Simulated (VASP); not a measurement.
# Bi2Te2Se: structure and properties in VASP, part 7 of 8

How well does PBEsol reproduce what experiment finds for Bi2Te2Se? The cell is relaxed first, and properties follow on it. The start is a computed cell from the Materials Project.

VASP 6.6.1, plane waves and PAW; the level of theory is named at each step.

Still holding for the runs below: Spin-orbit coupling is off here; with elements this heavy it splits and shifts levels by tenths of an eV or more.

So far, least gap on mesh and path (eV): step 10 (bands along the symmetry lines (PBEsol + SOC)) 0.281.

## (12) Bands along the symmetry lines (HSE06)

This step: HSE06; plane waves and PAW (Bi_d, Te, Se) (VASP 6.6.1).

HSE06 mixes in a quarter of exact exchange at short range, at far higher cost; in semiconductors this cures much of the gap error, while metals seldom gain.

INCAR reads:

```
SYSTEM = Bi2Te2Se
PREC = Accurate
ENCUT = 400
EDIFF = 1E-06
NELM = 100
ISMEAR = 0
SIGMA = 0.05
LREAL = .FALSE.
ALGO = Normal
LHFCALC = .TRUE.
AEXX = 0.25
GGA = PE
HFSCREEN = 0.2
LASPH = .TRUE.
NBANDS = 30
PRECFOCK = Fast
LORBIT = 11
LWAVE = .FALSE.
LCHARG = .FALSE.
KPAR = 4
```

POSCAR reads:

```
Bi2Te2Se
1.0
   -4.2887843409      0.0000000000      0.0000000000
    2.1443921704     -3.7141961907      0.0000000000
    2.1443921704      1.2380653969      9.9009739036
Bi Te Se
2 2 1
Direct
    0.2105623271      0.6052811635      0.8158434906
    0.7894376729      0.3947188365      0.1841565094
    0.4249051289      0.2124525644      0.6373576933
    0.5750948711      0.7875474356      0.3626423067
    0.0000000000      0.0000000000      0.0000000000
```

KPOINTS reads:

```
Automatic mesh
0
Gamma
4 4 4
0 0 0
```

KPOINTS_OPT reads:

```
Line mode
6
Line-mode
Reciprocal
  0.00000000   0.00000000   0.00000000 GAMMA
  0.00000000  -0.50000000   0.00000000 L

  0.00000000  -0.50000000   0.00000000 L
 -0.35418161  -0.32290920   0.17709080 B1

 -0.32290920  -0.32290920  -0.17709080 B
  0.00000000   0.00000000  -0.50000000 Z

  0.00000000   0.00000000  -0.50000000 Z
  0.00000000   0.00000000   0.00000000 GAMMA

  0.00000000   0.00000000   0.00000000 GAMMA
 -0.33854540  -0.33854540   0.33854540 X

 -0.33854540  -0.32290920   0.00000000 Q
 -0.50000000   0.00000000   0.00000000 F

 -0.50000000   0.00000000   0.00000000 F
 -0.48436380   0.00000000  -0.17709080 P1

 -0.48436380   0.00000000  -0.17709080 P1
  0.00000000   0.00000000  -0.50000000 Z

  0.00000000  -0.50000000   0.00000000 L
  0.00000000  -0.48436380  -0.33854540 P
```

The projector-augmented-wave data sets are Bi_d, Te and Se (PBE family, release 64).

The WAVECAR or CHGCAR of an earlier step is read.

Command:

```console
$ mpirun -np 4 vasp_std
```

Log:

```text
[banner, memory and clock lines left out]
running    4 mpi-ranks, on    1 nodes
 distrk:  each k-point on    1 cores,    4 groups
 distr:  one band on    1 cores,    1 groups

 POSCAR found type information on POSCAR BiTeSe
 POSCAR found :  3 types and       5 ions
 LDA part: xc-table for (Slater+PW92), standard interpolation
 found WAVECAR, reading the header
 POSCAR, INCAR and KPOINTS ok, starting setup
 FFT: planning ... GRIDC
 FFT: planning ... GRID_SOFT
 FFT: planning ... GRID
 reading WAVECAR
 the WAVECAR file was read successfully
 initial charge from wavefunction
 entering main loop
       N       E                     dE             d eps       ncg     rms          rms(c)
DAV:   1    -0.231130235137E+02   -0.23113E+02   -0.26082E+00   780   0.116E+01    0.142E+01
DAV:   2    -0.231430020225E+02   -0.29979E-01   -0.16330E-01   976   0.223E+00    0.963E+00
DAV:   3    -0.231386205130E+02    0.43815E-02   -0.16356E-02  1070   0.739E-01    0.630E+00
DAV:   4    -0.231388403090E+02   -0.21980E-03   -0.36949E-03   988   0.317E-01    0.383E+00
DAV:   5    -0.231387897340E+02    0.50575E-04   -0.51253E-04   906   0.168E-01    0.230E+00
DAV:   6    -0.231387371302E+02    0.52604E-04   -0.15286E-04   880   0.806E-02    0.137E+00
DAV:   7    -0.231387309241E+02    0.62061E-05   -0.46098E-05   798   0.354E-02    0.829E-01
DAV:   8    -0.231387343618E+02   -0.34378E-05   -0.12353E-05   784   0.187E-02    0.500E-01
DAV:   9    -0.231387381309E+02   -0.37691E-05   -0.21645E-06   726   0.989E-03    0.302E-01
DAV:  10    -0.231387408894E+02   -0.27585E-05   -0.68840E-07   516   0.625E-03    0.181E-01
DAV:  11    -0.231387428578E+02   -0.19684E-05   -0.47274E-07   456   0.490E-03    0.109E-01
DAV:  12    -0.231387440568E+02   -0.11990E-05   -0.16075E-07   420   0.313E-03    0.652E-02
DAV:  13    -0.231387447941E+02   -0.73732E-06   -0.81940E-08   420   0.240E-03
   1 F= -.23138745E+02 E0= -.23138745E+02  d E =-.281204E-09
 Start KPOINTS_OPT (optional k-point list driver)
k-point batch [1-13\54]
       N       E                     dE             ncg
DAV:   1     0.121397426176E+04   -0.11504E+05      780
DAV:   2    -0.452769761631E+04   -0.57417E+04      830
DAV:   3    -0.523341088851E+04   -0.70571E+03      942
DAV:   4    -0.528748198200E+04   -0.54071E+02      950
DAV:   5    -0.528930856197E+04   -0.18266E+01     1076
DAV:   6    -0.528937224191E+04   -0.63680E-01     1066
DAV:   7    -0.528937384493E+04   -0.16030E-02     1084
DAV:   8    -0.528937390375E+04   -0.58828E-04      870
DAV:   9    -0.528937390645E+04   -0.26978E-05      604
DAV:  10    -0.528937390668E+04   -0.22846E-06      546
[...]
k-point batch [53-54\54]
       N       E                     dE             ncg
DAV:   1     0.982867287026E+04   -0.22487E+04      120
DAV:   2     0.897187339947E+04   -0.85680E+03      132
DAV:   3     0.887402688002E+04   -0.97847E+02      132
DAV:   4     0.886847717640E+04   -0.55497E+01      152
DAV:   5     0.886821679581E+04   -0.26038E+00      172
DAV:   6     0.886820958604E+04   -0.72098E-02      150
DAV:   7     0.886820940465E+04   -0.18138E-03      172
DAV:   8     0.886820939853E+04   -0.61255E-05      118
DAV:   9     0.886820939831E+04   -0.21627E-06       84
```

Wall time 33 min (4 MPI ranks of Intel Xeon 6975P-C (Granite Rapids), shared host); peak memory 1.7 GiB; 2.2 h of CPU time.

OUTCAR, selected parts (step 12):

```text
   k-points           NKPTS =     13   k-points in BZ     NKDIM =     64   number of bands    NBANDS=     30

   NELECT =      48.0000    total number of electrons

  exchange ACFDT corr.  =         0.00000000  see jH, gK, PRB 81, 115126

 E-fermi :   6.0145

 k-point     1 :       0.0000    0.0000    0.0000
  band No.  band energies     occupation
    ...
     20       4.0200      2.00000
     21       4.0200      2.00000
     22       4.6415      2.00000
     23       4.6415      2.00000
     24       5.8210      2.00000
     25       6.2078      0.00000
     26       6.9756      0.00000
     27       6.9756      0.00000
     28       8.2402      0.00000
     29       8.6367      0.00000
    ...

 POSITION                                       TOTAL-FORCE (eV/Angst)
 -----------------------------------------------------------------------------------
      2.14439     -1.23807      8.07765         0.000000      0.000000     -0.218242
     -2.14439     -1.23807      1.82333        -0.000000     -0.000000      0.218242
     -0.00000      0.00000      6.31046        -0.000000     -0.000000      0.284293
      0.00000     -2.47613      3.59051         0.000000      0.000000     -0.284293
      0.00000      0.00000      0.00000        -0.000000      0.000000      0.000000
 -----------------------------------------------------------------------------------
    total drift:                                0.000000     -0.000000      0.000000

  FREE ENERGIE OF THE ION-ELECTRON SYSTEM (eV)
  ---------------------------------------------------
  free  energy   TOTEN  =       -23.1387447941 eV

  energy  without entropy=      -23.1387447938  energy(sigma->0) =      -23.13874479

[... 7 parts as in an earlier step ...]

[... 9 further parts left out ...]
```

Numbers from this step:

```yaml
scf_cycles: 13
free_energy_toten: -23.14 eV
fermi_energy: 6.014 eV
metallic: no
least_gap_on_mesh_and_path: 0.3868 eV
least_direct_gap_on_mesh_and_path: 0.3868 eV
valence_top_at_k: 0, 0, 0
conduction_bottom_at_k: 0, 0, 0
least_direct_gap_at_k: 0, 0, 0
```

Electronic bands along the path, in eV, zero at the valence-band top; v1 is the highest filled band, c1 the lowest empty one:

| point | v4 | v3 | v2 | v1 | c1 | c2 | c3 | c4 |
| --- | --- | --- | --- | --- | --- | --- | --- | --- |
| Γ | -1.80 | -1.18 | -1.18 | 0.00 | 0.39 | 1.15 | 1.15 | 2.42 |
| 0.40 of the way | -1.85 | -1.45 | -1.20 | -0.80 | 1.40 | 2.15 | 2.19 | 2.66 |
| L | -3.18 | -2.74 | -1.36 | -0.71 | 0.97 | 1.70 | 3.27 | 3.51 |
| 0.60 of the way | -2.76 | -2.61 | -1.96 | -1.73 | 2.66 | 3.02 | 3.43 | 3.58 |
| B1 | -2.91 | -2.33 | -1.30 | -0.96 | 1.62 | 2.20 | 3.33 | 3.66 |
| jump to B | -2.91 | -2.33 | -1.30 | -0.96 | 1.62 | 2.20 | 3.33 | 3.66 |
| 0.60 of the way | -2.24 | -1.83 | -1.39 | -1.14 | 1.80 | 2.46 | 2.49 | 2.88 |
| Z | -1.54 | -1.51 | -1.51 | -0.72 | 1.12 | 1.60 | 1.60 | 2.18 |
| 0.40 of the way | -1.69 | -1.34 | -1.34 | -0.51 | 0.91 | 1.41 | 1.41 | 2.28 |
| Γ | -1.80 | -1.18 | -1.18 | 0.00 | 0.39 | 1.15 | 1.15 | 2.42 |
| 0.60 of the way | -3.13 | -1.62 | -1.38 | -0.74 | 1.63 | 2.12 | 2.35 | 3.75 |
| X | -3.36 | -2.01 | -1.60 | -0.90 | 1.59 | 2.66 | 2.76 | 4.22 |
| jump to Q | -3.36 | -2.01 | -1.60 | -0.90 | 1.59 | 2.66 | 2.76 | 4.22 |
| 0.60 of the way | -3.27 | -1.41 | -1.09 | -0.83 | 1.36 | 1.66 | 1.93 | 3.73 |
| F | -2.30 | -2.19 | -2.04 | -1.21 | 1.43 | 2.04 | 2.70 | 3.18 |
| 0.40 of the way | -2.50 | -1.99 | -1.98 | -1.26 | 1.48 | 2.00 | 2.61 | 3.16 |
| P1 | -2.82 | -1.80 | -1.64 | -1.42 | 1.65 | 1.87 | 2.31 | 3.12 |
| 0.40 of the way | -2.59 | -1.64 | -1.43 | -0.74 | 1.33 | 1.90 | 2.44 | 3.20 |
| Z | -1.54 | -1.51 | -1.51 | -0.72 | 1.12 | 1.60 | 1.60 | 2.18 |
| jump to L | -3.18 | -2.74 | -1.36 | -0.71 | 0.97 | 1.70 | 3.27 | 3.51 |
| 0.40 of the way | -3.11 | -2.38 | -1.45 | -0.90 | 1.16 | 1.82 | 2.86 | 3.24 |
| P | -2.82 | -1.80 | -1.64 | -1.42 | 1.65 | 1.87 | 2.31 | 3.12 |

Of the projections kept (Bi, Te, Se), the largest for each band there; the rest of the weight can lie on other orbitals:

| point | v4 | v3 | v2 | v1 | c1 | c2 | c3 | c4 |
| --- | --- | --- | --- | --- | --- | --- | --- | --- |
| Γ | Te 0.73 | Te 0.71 | Te 0.71 | Te 0.66 | Bi 0.64 | Bi 0.71 | Bi 0.71 | Bi 0.54 |
| L | Te 0.67 | Te 0.46 | Te 0.58 | Te 0.57 | Bi 0.62 | Bi 0.65 | Bi 0.35 | Te 0.50 |
| B1 | Te 0.56 | Te 0.46 | Te 0.53 | Te 0.48 | Bi 0.56 | Bi 0.65 | Bi 0.49 | Bi 0.50 |
| B | Te 0.56 | Te 0.46 | Te 0.53 | Te 0.48 | Bi 0.56 | Bi 0.65 | Bi 0.49 | Bi 0.50 |
| Z | Te 0.76 | Te 0.64 | Te 0.64 | Te 0.48 | Te 0.59 | Bi 0.61 | Bi 0.61 | Bi 0.66 |
| Γ | Te 0.73 | Te 0.71 | Te 0.71 | Te 0.66 | Bi 0.64 | Bi 0.71 | Bi 0.71 | Bi 0.54 |

Force by atom:

| atom | x (eV/Å) | y (eV/Å) | z (eV/Å) | size |
| --- | --- | --- | --- | --- |
| Bi1 | 0.000 | 0.000 | -0.218 | 0.218 |
| Bi2 | 0.000 | 0.000 | 0.218 | 0.218 |
| Te3 | 0.000 | 0.000 | 0.284 | 0.284 |
| Te4 | 0.000 | 0.000 | -0.284 | 0.284 |
| Se5 | 0.000 | 0.000 | 0.000 | 0.000 |

The gap is 0.39 eV, direct at Γ.

The path shows a direct gap of 0.39 eV (valence top at Γ, conduction bottom at Γ).

(Part 7 of 8 ends here.)

[Lines on the potential files, build, host, timing and source positions are cut from VASP's logs without a mark.]

[Logs are printed without paths, hosts, clocks, repeated set-up lines and the standing remarks that a program may print on its own settings, such as how far it seeks lower states.]

[Hosts, paths, dates, database ids (printed as entryN), source tags and the programs' standing remarks are cut or masked in the printed files.]

[A measured line is paired with the nearest computed mode of its activity, which favours agreement.]

[In band tables of VASP the shares of atoms and orbitals are scaled to a sum of 1 inside the atoms' spheres.]
